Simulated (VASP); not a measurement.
# CsO2 (I4/mmm) in VASP: single point with PBE

Aim: the single point of CsO2 with PBE.

Everything below comes from runs of VASP 6.6.1. Logs are shortened: lines on timing, memory, paths and dates and some standing lists are left out, and cuts for length are marked.

### Step 1. The crystal as given

It takes space group I4/mmm (No. 139, tetragonal). Conventional cell: a = 4.464 Å, b = 4.464 Å, c = 7.348 Å, α = 90.00°, β = 90.00°, γ = 90.00°. Cs (site symmetry 4/mmm) is surrounded by 10 O at 3.00 to 3.23 Å. O (site symmetry 4mm) has 1 O at 1.34 Å as nearest neighbours.

### Step 2. Single point, PBE

INCAR reads:

```
SYSTEM = CsO2
  PREC = Accurate
  ENCUT = 520
  EDIFF = 1E-6
  ISMEAR = 0
  SIGMA = 0.1
  LREAL = .FALSE.
  LASPH = .TRUE.
  NELM = 100
  ALGO = Fast
  ISIF = 2
  LWAVE = .FALSE.
  LCHARG = .FALSE.
  GGA = PE
  NBANDS = 18
```

KPOINTS reads:

```
Automatic mesh
0
G
  14 14 14
  0 0 0
```

POSCAR reads:

```
CsO2
1.0
   -2.2321907386      2.2321907386      3.6738996721
    2.2321907386     -2.2321907386      3.6738996721
    2.2321907386      2.2321907386     -3.6738996721
Cs O
1 2
Direct
    0.0000000000      0.0000000000      0.0000000000
    0.4087246855      0.4087246855      0.0000000000
    0.5912753145      0.5912753145      0.0000000000
```

Potentials or basis: VASP PAW PBE potentials, release 64 (Cs_sv, O).

Run with:

```bash
$ cat potpaw_PBE.64/Cs_sv/POTCAR potpaw_PBE.64/O/POTCAR > POTCAR
$ mpirun -np 1 vasp_std > vasp.out
```

OUTCAR:

```text
SYSTEM = CsO2
   PREC = Accurate
   ENCUT = 520
   EDIFF = 1E-6
   ISMEAR = 0
   LREAL = .FALSE.
   LASPH = .TRUE.
   NELM = 100
   ISIF = 2
   GGA = PE

 ion  position               nearest neighbor table
   1  0.000  0.000  0.000-
   2  0.409  0.409  0.000-   3 1.34
   3  0.591  0.591  0.000-   2 1.34

  LATTYP: Found a body centered tetragonal cell.
 ALAT       =     4.4643814772
 C/A-ratio  =     1.6458717477

  Lattice vectors:

 A1 = (  -2.2321907386,   2.2321907386,   3.6738996721)
 A2 = (   2.2321907386,  -2.2321907386,   3.6738996721)
 A3 = (   2.2321907386,   2.2321907386,  -3.6738996721)

Analysis of symmetry for initial positions (statically):
=====================================================================
 Subroutine PRICEL returns:
 Original cell was already a primitive cell.

 Routine SETGRP: Setting up the symmetry group for a
 body centered tetragonal supercell.

 Subroutine GETGRP returns: Found 16 space group operations
 (whereof 16 operations were pure point group operations)
 out of a pool of 16 trial point group operations.

The static configuration has the point symmetry D_4h.

Analysis of symmetry for dynamics (positions and initial velocities):
=====================================================================
 Subroutine PRICEL returns:
 Original cell was already a primitive cell.

 Routine SETGRP: Setting up the symmetry group for a
 body centered tetragonal supercell.

 Subroutine GETGRP returns: Found 16 space group operations
 (whereof 16 operations were pure point group operations)
 out of a pool of 16 trial point group operations.

The dynamic configuration has the point symmetry D_4h.

 Subroutine INISYM returns: Found 16 space group operations
 (whereof 16 operations are pure point group operations),
 and found     1 'primitive' translations

----------------------------------------------------------------------------------------

                                     Primitive cell

  volume of cell :      73.2234

  direct lattice vectors                    reciprocal lattice vectors
    -2.232190739  2.232190739  3.673899672     0.000000000  0.223995195  0.136095170
     2.232190739 -2.232190739  3.673899672     0.223995195  0.000000000  0.136095170
     2.232190739  2.232190739 -3.673899672     0.223995195  0.223995195  0.000000000
[... 79 lines left out ...]
   ICHARG =      2    charge: 1-file 2-atom 10-const
   ISPIN  =      1    spin polarized calculation?
   LNONCOLLINEAR =      F non collinear calculations
   LSORBIT =      F    spin-orbit coupling
   LASPH  =      T    aspherical Exc in radial PAW
   ENCUT  =  520.0 eV  38.22 Ry    6.18 a.u.   9.01  9.01  9.01*2*pi/ulx,y,z
   NELM   =    100;   NELMIN=  2; NELMDL= -5     # of ELM steps
   EDIFF  = 0.1E-05   stopping-criterion for ELM
   LREAL  =      F    real-space projection
   EDIFFG = 0.1E-04   stopping-criterion for IOM
   NSW    =      0    number of steps for IOM
   IBRION =     -1    ionic relax: 0-MD 1-quasi-New 2-CG
   NFREE  =      0    steps in history (QN), initial steepest desc. (CG)
   ISIF   =      2    stress and relaxation
   ISYM   =      2    0-nonsym 1-usesym 2-fastsym
   POTIM  = 0.5000    time-step for ionic-motion
   TEBEG  =    0.0;   TEEND  =   0.0 temperature during run
   PSTRESS=    0.0 pullay stress
   NELECT =      21.0000    total number of electrons
   NUPDOWN=      -1.0000    fix difference up-down
   EMIN   =  10.00;   EMAX   =-10.00  energy-range for DOS
   EFERMI =   0.00;   METHOD = LEGACY
   ISMEAR =     0;   SIGMA  =   0.10  broadening in eV -4-tet -1-fermi 0-gaus
   EFERMI_NEDOS =   21; number of points for ismear=-14 and -15
   IALGO  =     68    algorithm
   IMIX   =      4    mixing-type and parameters
     AMIX     =   0.40;   BMIX     =  1.00
     AMIX_MAG =   1.60;   BMIX_MAG =  1.00
  volume/ion in A,a.u.               =      24.41       164.71
  Fermi-wavevector in a.u.,A,eV,Ry     =   1.079604  2.040156 15.858211  1.165546
  Thomas-Fermi vector in A             =   2.215574
   LORBIT       =      0    0 simple, 1 ext, 2 COOP (PROOUT), +10 PAW based schemes
   GGA     = PE    functional components
   LHFCALC =     F    Hartree Fock is set to
   AEXX    =    0.0000 exact exchange contribution
   IVDW    =     0    specifies the selected vdW correction
   LEPSILON=     F    determine dielectric tensor
   LRPA    =     F    only Hartree local field effects (RPA)
 non-spin polarized calculation
 RMM-DIIS sequential band-by-band and
 Gauss-broadening in eV      SIGMA  =   0.10
  energy-cutoff  :      520.00
  volume of cell :       73.22
 maximum number of plane-waves:      2010
   NGX = 17   NGY = 17   NGZ = 17

 number of electron      21.0000005 magnetization

 Free energy of the ion-electron system (eV)
  ---------------------------------------------------
  ext. energy  EPLUGINS =         0.00000000
  ---------------------------------------------------
  free energy    TOTEN  =       -13.21124865 eV

  energy without entropy =      -13.16183779  energy(sigma->0) =      -13.18654322

 E-fermi :   0.5572     XC(G=0):  -8.0261

 val. band max:        0.5556203171   @ k =  -0.2857  -0.3571   0.2143
 cond. band min:       0.5581502981   @ k =  -0.2143   0.5000   0.0714
 fundamental gap:      0.0025299810
 Fermi energy:         0.5571606367

 k-point     1 :       0.0000    0.0000    0.0000
  band No.  band energies     occupation
      1     -22.6170      2.00000
      2     -20.0996      2.00000
      3     -13.4107      2.00000
      4      -6.9374      2.00000
      5      -6.9374      2.00000
      6      -6.7771      2.00000
[... 481 lines left out ...]
      5      -7.1684      2.00000
      6      -6.8760      2.00000
[... 10 lines left out ...]
     17       9.0421      0.00000
     18      10.2068      0.00000

 [... further k-points ...]
[... 5 lines left out ...]
  --------------------------------------------------------------------------------------
  -------------------------------------------------------------------------------------
  Total       -0.0088409     -0.0088409      0.5160196      0.0000000      0.0000000     -0.0000000
  in kB       -0.1934448     -0.1934448     11.2908574      0.0000000      0.0000000     -0.0000000
  external PRESSURE =       3.6346559 kB  Pullay stress =       0.0000000 kB

 VOLUME and BASIS-vectors are now :
 -----------------------------------------------------------------------------
  energy-cutoff  :      520.00
  volume of cell :       73.22
      direct lattice vectors                 reciprocal lattice vectors
    -2.232190739  2.232190739  3.673899672     0.000000000  0.223995195  0.136095170
     2.232190739 -2.232190739  3.673899672     0.223995195  0.000000000  0.136095170
     2.232190739  2.232190739 -3.673899672     0.223995195  0.223995195  0.000000000

 POSITION                                       TOTAL-FORCE (eV/Angst)
 -----------------------------------------------------------------------------------
      0.00000      0.00000      0.00000        -0.000000     -0.000000      0.000000
      0.00000      0.00000      3.00323         0.000000      0.000000     -0.409722
      0.00000      0.00000      4.34457         0.000000      0.000000      0.409722
 -----------------------------------------------------------------------------------
    total drift:                               -0.000000     -0.000000      0.000000

  FREE ENERGIE OF THE ION-ELECTRON SYSTEM (eV)
  ---------------------------------------------------
  free  energy   TOTEN  =       -13.2112486482 eV

  energy  without entropy=      -13.1618377897  energy(sigma->0) =      -13.18654322
```

OSZICAR:

```text
N       E                     dE             d eps       ncg     rms          rms(c)
DAV:   1     0.124004391020E+03    0.12400E+03   -0.10000E+04  8792   0.101E+03
DAV:   2    -0.579712853854E+01   -0.12980E+03   -0.12606E+03 11500   0.213E+02
DAV:   3    -0.141950118457E+02   -0.83979E+01   -0.83039E+01 10752   0.583E+01
DAV:   4    -0.142536411815E+02   -0.58629E-01   -0.58485E-01 10492   0.542E+00
DAV:   5    -0.142539910215E+02   -0.34984E-03   -0.34981E-03 10448   0.412E-01    0.658E+00
RMM:   6    -0.132854988939E+02    0.96849E+00   -0.14972E+00  9650   0.692E+00    0.280E+00
RMM:   7    -0.132069744772E+02    0.78524E-01   -0.37277E-01 10528   0.318E+00    0.130E+00
RMM:   8    -0.132106170479E+02   -0.36426E-02   -0.55800E-02 10046   0.179E+00    0.278E-01
RMM:   9    -0.132116017059E+02   -0.98466E-03   -0.18513E-02 11005   0.739E-01    0.201E-01
RMM:  10    -0.132110782464E+02    0.52346E-03   -0.23056E-03 10834   0.289E-01    0.294E-02
RMM:  11    -0.132112531017E+02   -0.17486E-03   -0.51066E-04 11064   0.154E-01    0.296E-02
RMM:  12    -0.132112462062E+02    0.68955E-05   -0.99799E-05 11640   0.473E-02    0.702E-03
RMM:  13    -0.132112481747E+02   -0.19685E-05   -0.18746E-05 10764   0.211E-02    0.116E-03
RMM:  14    -0.132112486482E+02   -0.47354E-06   -0.35308E-06  9145   0.793E-03
   1 F= -.13211249E+02 E0= -.13186543E+02  d E =-.494109E-01
```

stdout:

```text
POSCAR found type information on POSCAR CsO
 POSCAR found :  2 types and       3 ions
 scaLAPACK will be used
 LDA part: xc-table for (Slater+PW92), standard interpolation
 POSCAR, INCAR and KPOINTS ok, starting setup
 FFT: planning ... GRIDC
 FFT: planning ... GRID_SOFT
 FFT: planning ... GRID
 WAVECAR not read
 entering main loop
```

Wall time 2.5 min (1 thread of Intel Xeon 6975P-C (Granite Rapids), shared host); peak memory 0.41 GiB.

Results:

```yaml
Free_energy: -13.2112 eV
Pressure: 0.4 GPa
Largest_force: 0.410 eV/Å
Band_gap_on_the_k_mesh: none (metal or under the smearing width)
```

Forces on the atoms (eV/Å):
```
Cs   0.000  0.000  0.000
O    0.000  0.000 -0.410
O    0.000  0.000  0.410
```

Caveat: an odd number of electrons without spin polarisation forces a metal; a magnetic or distorted state may lie lower. Spin-orbit coupling is left out, which matters for the levels of Cs.
